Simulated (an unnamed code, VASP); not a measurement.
# TiS2 in two plane-wave programs, part 2 of 2

Wanted: the spread between two codes on one cell, functional and k mesh. The cell is taken from a series of runs on this material, whose earlier steps may have relaxed, scaled, displaced or heated it; both programs get it as it stands.

VASP 6.6.1 and the unnamed code.

So far: The starting structure; VASP: zone-centre phonons, PBE with D3(BJ).

### 3. The unnamed code: zone-centre phonons, PBE with D3(BJ)

Level of this step: the unnamed code beside VASP: Kohn-Sham DFT, plane waves, PBE with D3(BJ) (unnamed code).

The unnamed code runs on its PAW soft_1 files.

The same cell, functional, mesh and smearing now go to the unnamed code, which takes its cutoff from its data sets.

input.yaml

```yaml
crystal:
  lattice:
    - [3.3628550825, 0.0, 0.0]
    - [-1.6814275413, 2.9123179307, 0.0]
    - [0.0, 0.0, 5.4679122956]
  atoms:
    - { symbol: S, position: [0.3333333332, 0.6666666668, 0.2605038637] }
    - { symbol: S, position: [0.6666666668, 0.3333333332, 0.7394961363] }
    - { symbol: Ti, position: [0.0, 0.0, 0.0] }
kpoints:
  mp_grid: { grid: [15, 15, 8] }
hamiltonian:
  xc: pbe
  dispersion: d3bj
  pseudopotentials: { kind: paw, paw: { folder: soft_1 } }
scf:
  occupations: { method: methfessel_paxton, width: 0.2 }
output:
  eigenvalues: true
phonons:
  method: dfpt
```

The run is started by

```bash
dft run input.yaml --threads 4 --pin off --max-ram 10240MiB --backend cpu --events-out ev --progress --plain --runs-dir out
```

Numbers of over 12 decimals in the logs are rounded to 6 here.

Output:

```text
Engine: dft, x86_64-unknown-linux-gnu
Pseudopotentials: kind: paw
Pseudopotential: S, paw, valence charge 6, recommended cutoff 420 eV (normal), soft_1/S.paw
Pseudopotential: Ti, paw, valence charge 12, recommended cutoff 420 eV (normal), soft_1/Ti.paw
Functional definition: PBE
  parameter kappa = 0.804
  parameter beta = 0.066725
  exchange = pbe_x(kappa = kappa, mu = beta*pi^2/3)
  correlation = pbe_c(beta = beta)
Crystal: 3 atoms, lattice volume = 53.551 Å³
Basis set: ecut = 420 eV, 1087 PW (Γ), exchange–correlation on 48×48×80 points (8 copies of the dense FFT grid, shifted against one another)
Bands: 16, of which v1, the nominal top of the filled ones, is band 12 counted from 1 (11 counted from 0)
Symmetry: 12 space group operations
k-points: 488 of 1800 (irreducible under 2 space group operations, time reversal used)
Non-local potential: S, projectors of the file, l = 0: 2, l = 1: 2, l = 2: 1
Non-local potential: Ti, projectors of the file, l = 0: 3, l = 1: 2, l = 2: 3, l = 3: 1
PAW form: soft (Blöchl's): semilocal exchange-correlation on the pseudo side does not see the compensation charge
PAW one-centre angular grid: S, 110 points (default); XC on 64 Gauss nodes
PAW one-centre angular grid: Ti, 590 points (default); XC on 64 Gauss nodes
Initial density: superposition of atomic densities (chi_scale 0.1, normalization cell, long waves kept (reshape's long-wave potential 0.05 eV rms))
Initial wavefunctions: pseudopotential atomic-orbital guess
Functional: x = pbe(κ = 0.804, μ = 0.219515), c = pbe(β = 0.066725)
SCF iter   1: F=—  HF=-4310.585695 eV  |F-HF|=—  |Δ(HF+E_count)|=         —  Δρ=9.23e-2  dr2=1.40e1  ethr=3.10e-3  ⟨swp⟩=5.5  Hψ=41959  notcnv=0
preconditioner: auto → Kerker (q_TF=auto, 2.387 Å⁻¹)  [metal: Δε(μ)=0.020 eV  Ē_g=6.553 eV  σ=0.200 eV  W_gap=0.09  n_scr=10 (ndim 8)  ℏωp=20.3 eV  f_vac=0.000  D(μ)=1.35/eV (n_scr^D=2)]
SCF iter   2: F=—  HF=-4309.482979 eV  |F-HF|=—  |Δ(HF+E_count)|=    1.10e0  S|Δr|=    0.00e0  Δρ=4.78e-2  dr2=4.61e0  ethr=3.10e-3  ⟨swp⟩=2.7  Hψ=13947  notcnv=0  defer=2
SCF iter   3: F=—  HF=-4308.859804 eV  |F-HF|=—  |Δ(HF+E_count)|=   6.23e-1  S|Δr|=    0.00e0  Δρ=9.71e-3  dr2=1.58e-1  ethr=3.10e-3  ⟨swp⟩=3.1  Hψ=13722  notcnv=0
SCF iter   4: F=—  HF=-4308.839543 eV  |F-HF|=—  |Δ(HF+E_count)|=   2.03e-2  S|Δr|=    0.00e0  Δρ=3.70e-3  dr2=1.13e-2  ethr=6.60e-4  ⟨swp⟩=1.5  Hψ=11480  notcnv=0
SCF iter   5: F=—  HF=-4308.840829 eV  |F-HF|=—  |Δ(HF+E_count)|=   1.29e-3  S|Δr|=    0.00e0  Δρ=1.46e-3  dr2=1.63e-3  ethr=4.72e-5  ⟨swp⟩=2.0  Hψ=10731  notcnv=0
SCF iter   6: F=—  HF=-4308.841299 eV  |F-HF|=—  |Δ(HF+E_count)|=   4.70e-4  S|Δr|=    0.00e0  Δρ=4.17e-4  dr2=1.26e-4  ethr=6.80e-6  ⟨swp⟩=2.0  Hψ=10650  notcnv=0
SCF iter   7: F=—  HF=-4308.841333 eV  |F-HF|=—  |Δ(HF+E_count)|=   3.37e-5  S|Δr|=    0.00e0  Δρ=8.76e-5  dr2=6.04e-6  ethr=5.24e-7  ⟨swp⟩=2.5  Hψ=13039  notcnv=0
SCF iter   8: F=—  HF=-4308.841337 eV  |F-HF|=—  |Δ(HF+E_count)|=   4.11e-6  S|Δr|=    0.00e0  Δρ=2.10e-5  dr2=2.96e-7  ethr=2.52e-8  ⟨swp⟩=2.1  Hψ=11392  notcnv=0
SCF iter   9: F=—  HF=-4308.841337 eV  |F-HF|=—  |Δ(HF+E_count)|=   1.69e-7  S|Δr|=    0.00e0  Δρ=7.82e-6  dr2=4.67e-8  ethr=1.23e-9  ⟨swp⟩=2.1  Hψ=11413  notcnv=0
SCF iter  10: F=—  HF=-4308.841337 eV  |F-HF|=—  |Δ(HF+E_count)|=   1.79e-9  S|Δr|=    0.00e0  Δρ=8.55e-7  dr2=3.79e-10  ethr=1.95e-10  ⟨swp⟩=2.3  Hψ=10932  notcnv=0
SCF iter  11: F=—  HF=-4308.841337 eV  |F-HF|=—  |Δ(HF+E_count)|=  4.96e-10  S|Δr|=    0.00e0  Δρ=2.54e-7  dr2=3.62e-11  ethr=1.58e-12  ⟨swp⟩=2.4  Hψ=14190  notcnv=0
SCF iter  12: F=-4308.841337 eV  HF=-4308.841337 eV  |F-HF|=2.73e-12  |Δ(HF+E_count)|=  3.91e-11  S|Δr|=    0.00e0  Δρ=5.95e-8  dr2=2.19e-12  ethr=1.00e-12  ⟨swp⟩=7.1  Hψ=36337  notcnv=0
the search or the solves at the SCF's close seem to have found levels that the self-consistency loop had missed (the run counts 9). By its estimate they hold under 1e-12 electrons; where the run keeps them, the occupations were computed again with them
SCF 1 converged in 12 iterations: F = -4308.841337 eV  dr2 = 2.19e-12
  greatest PAW one-centre occupation: 0.999 electrons in one spin orbital (limit 2), on the Ti atom at site 2 (counted from 0), in its partial waves of l = 0
DFPT response loops at Γ: preconditioner auto → Kerker (q_TF=auto, 2.387 Å⁻¹) (partly filled bands, converged f_vac=0.002); β = 1.00, the filter's whole step (`scf.mixing.beta` (0.50) is not read by the response loops under this deck's `scf.mixing.preconditioner`; to damp them name `kerker` or `kerker_dos`, under which they read `scf.mixing.beta`, and type it under 1.00, their step now; both keys bind the ground state too); Broyden in place of MSR1
SCF converged after 12 iterations
Stability not checked: this state was not tested for a lower state beside it, because cold or Methfessel-Paxton smearing, or corrected tetrahedra, fill the levels in a way that the test cannot read (fill_not_monotonic; see scf.lower_state_search)
Free energy (F): -4308.841337 eV
Harris-Foulkes:  -4308.841337 eV  (|F-HF|=2.73e-12)
Internal energy: -4308.843751 eV  (E = F + TS)
E sigma→0 (E₀):  -4308.841941 eV
Entropy (-TS):   0.002414 eV (0.805 meV/atom)
Fermi energy:    8.774522 eV
--- Per-component energies (eV) ---
  E_band       = -192.686732
  E_kinetic    = 491.952614
  E_local      = -1521.501635  (includes V_loc(G=0)·N_el)
  E_nonlocal   = 128.260809
  E_hartree    = 605.926377
  E_xc         = -295.029258
  E_vxc        = -312.312402  (∫ρ·V_xc dr)
  E_paw        = -2257.983838  (= ΣΔE_a)
  E_vpaw       = -190.938792  (= ΣTr[D̂ρ^β])
  E_aug_tail   = -0.000072  (compensation charges beyond the density's cutoff)
  E_ewald      = -1459.227970
  E_disp       = -1.240776  (pairwise vdW)
  E_smearing   = 0.002414  (= −TS)
  E_closure    = 0.000000  (closes the sum)
  Σ components = -4308.841337   (vs F -4308.841337, Δ=0.00e0)
--- Band table (eV; the first three rows and the last of 488) ---
  k-point 0: bands = [... 8 lower, 5.9542, 8.9233, 8.9233, 9.0201, 9.3068, 9.3068, 9.6636, 12.2179]
  k-point 1: bands = [... 8 lower, 5.9646, 8.5085, 8.8780, 8.8780, 9.3036, 9.3036, 9.9423, 12.2869]
  k-point 2: bands = [... 8 lower, 5.9901, 7.6211, 8.7744, 8.7744, 9.2936, 9.2936, 10.2108, 12.4532]
  k-point 487: bands = [... 8 lower, 5.3409, 5.6763, 6.1282, 6.9268, 9.7846, 10.4418, 10.6719, 11.7725]
--- Phonons (Γ-DFPT): 4 representative perturbations + reference, on 488 of 1800 k-points (Σ response iterations 12) ---
  k mesh reduced under 2 symmetry operations, with k and −k counted as one. Each operation leaves every solved perturbation unchanged. A smaller set is not used because it would not reduce the number of displacements times k-points to solve
  ASR residual: 3.642e-5 → 0.000e0 eV/Å²; symmetrization residual: 5.620e-6 eV/Å²
  pairwise dispersion correction: d3bj (s6 = 1.0, s8 = 0.7875, a1 = 0.4289, a2_bohr = 4.4407), with the weights of each atom's references fixed at the reference crystal's, and the forces and stress that the weights' published response gives there kept as a pressure on the atom's counted neighbours (hamiltonian.dispersion)
  ASR residual per site (eV/Å²): 3.64e-5 3.64e-5 6.04e-6
  Γ frequencies (cm⁻¹): 0.00 0.00 0.00 169.92 169.92 244.24 244.24 344.01 381.89
  non-analytic LO–TO correction: not included (Born effective charges unavailable; polar crystals: no LO–TO splitting at Γ)
```

The job ended after 96 s (4 threads of Intel Xeon at 2.50GHz (Skylake/Cascade Lake), shared host; peak memory 1.5 GiB).

### 4. Side by side

Known differences besides the potentials themselves: the cutoff is 420 eV in the unnamed code and 500 eV in VASP; the unnamed code takes the dispersion share of the force constants at frozen C6 weights, VASP differentiates the full forces; VASP uses finite displacements, the unnamed code perturbation theory. Total energies have different zeros and are not compared.

The two programs side by side:

```csv
quantity,unnamed code,VASP,difference
optical mode 1 to 2 (cm⁻¹),169.9,170.6,-0.39 %
optical mode 3 to 4 (cm⁻¹),244.2,244.4,-0.08 %
optical mode 5 (cm⁻¹),344.0,344.1,-0.01 %
optical mode 6 (cm⁻¹),381.9,383.2,-0.34 %
```

Modes are paired by rising frequency, not by their patterns, so a pair may set unlike modes beside each other; they are those without the splitting of longitudinal modes.

### 5. Results

```json
{"r.m.s. difference of the optical zone-centre modes, each program's sorted by frequency (zone-centre phonons, PBE with D3(BJ))": "0.66 cm⁻¹"}
```

In words: The r.m.s. difference of the optical zone-centre modes, each program's sorted by frequency is 0.66 cm⁻¹ (zone-centre phonons, PBE with D3(BJ)). Such differences can come from data sets, numerical settings and the points named under the comparisons, not from the functional's error against experiment.

[Lines on the potential files, build, host, timing and source positions are cut from VASP's logs without a mark.]

[Logs are printed without paths, hosts, clocks, repeated set-up lines and the standing remarks that a program may print on its own settings, such as how far it seeks lower states.]

[Hosts, paths, dates, database ids (printed as entryN), source tags and the programs' standing remarks are cut or masked in the printed files.]

[VASP runs that did not converge can be left out without a line of their own.]
